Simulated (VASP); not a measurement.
# TiTe2: pressure against volume scale, fitted and tested on a withheld row

System: TiTe2, 2 Te and 1 Ti in the cell, space group P-3m1. It takes the structure of COD entry 1537865, TiS2 (space group 164 there), with some of its atoms replaced by other elements, volume scaled by an estimate. From the study “TiTe2: structure and properties in VASP”.

Method: PBEsol, no spin polarisation; plane waves and PAW (Te, Ti_sv); invented cell (VASP 6.6.1). Settings shared by all rows: PAW datasets (Te, Ti_sv), PAW release PBE 64, 8×8×4 k-mesh, ENCUT 400 eV, ISMEAR -1, SIGMA 0.05 eV. Spin-orbit coupling is left out, and with elements this heavy it would split and shift bands near the Fermi level. The k-sampling is coarse for a metal, so the Fermi level, pressures and the shape of the cell carry errors. Magnetism was not tested. The bonds form layers, and without a dispersion term the spacing between them, and what depends on it, is unreliable. All values are for a static lattice at zero temperature.

The table, with one value held back:

```
volume scale  pressure (GPa)
        0.94           5.028
        0.96               ?
        0.98           1.419
           1          -0.008
        1.02          -1.369
        1.04          -2.599
        1.06          -3.706
```

**Question.** Choose a law, fit it, and give the withheld pressure (volume scale = 0.96).

**Law.** The bulk modulus is B = −dP/d ln V, and it changes with volume, so the pressure is fitted as a parabola in u = ln(V/1). In symbols, P = c0 + c1 u + c2 u², with pressure in GPa.

**Fit.** Least squares on 6 rows gives c0 = -0.034775, c1 = -71.8241 and c2 = 157.165.

```
volume scale          u  computed      fit  computed − fit
        0.94  -0.061875     5.028   5.0111          0.0169
        0.98  -0.020203     1.419   1.4804         -0.0614
           1          0    -0.008  -0.0348          0.0268
        1.02   0.019803    -1.369  -1.3954          0.0264
        1.04   0.039221    -2.599  -2.6100          0.0110
        1.06   0.058269    -3.706  -3.6863         -0.0197
```

At V = 1, where u = 0, the slope gives B = −dP/d ln V = 71.8 GPa. The fit crosses zero pressure at u = -4.8e-4, V = 0.9995.

Shape and fractional positions are held, so this modulus can lie above that of a cell free to relax.

**Prediction.** At volume scale = 0.96, u = -0.040822, so the law predicts 3.1591 GPa. The computed value is 3.172 GPa, 0.0129 above the prediction (0.4 % of it). The row lies between fitted rows, so this is an interpolation. The miss is smaller than the rms residual of the fit, 0.0316.

Wall times in the study that this comes from, which may hold more runs than are used here (VASP, SCF, PBEsol, TiTe2, 3 atoms, k-mesh 8×8×4, cutoff 400 eV): 7 runs, 9.6 to 17 s each, on 1 MPI rank of Intel Xeon 6975P-C (Granite Rapids), shared host.

[Lines on the potential files, build, host, timing and source positions are cut from VASP's logs without a mark.]

[Logs are printed without paths, hosts, clocks, repeated set-up lines and the standing remarks that a program may print on its own settings, such as how far it seeks lower states.]

[Hosts, paths, dates, database ids (printed as entryN), source tags and the programs' standing remarks are cut or masked in the printed files.]

[A measured line is paired with the nearest computed mode of its activity, which favours agreement.]

[In band tables of VASP the shares of atoms and orbitals are scaled to a sum of 1 inside the atoms' spheres.]
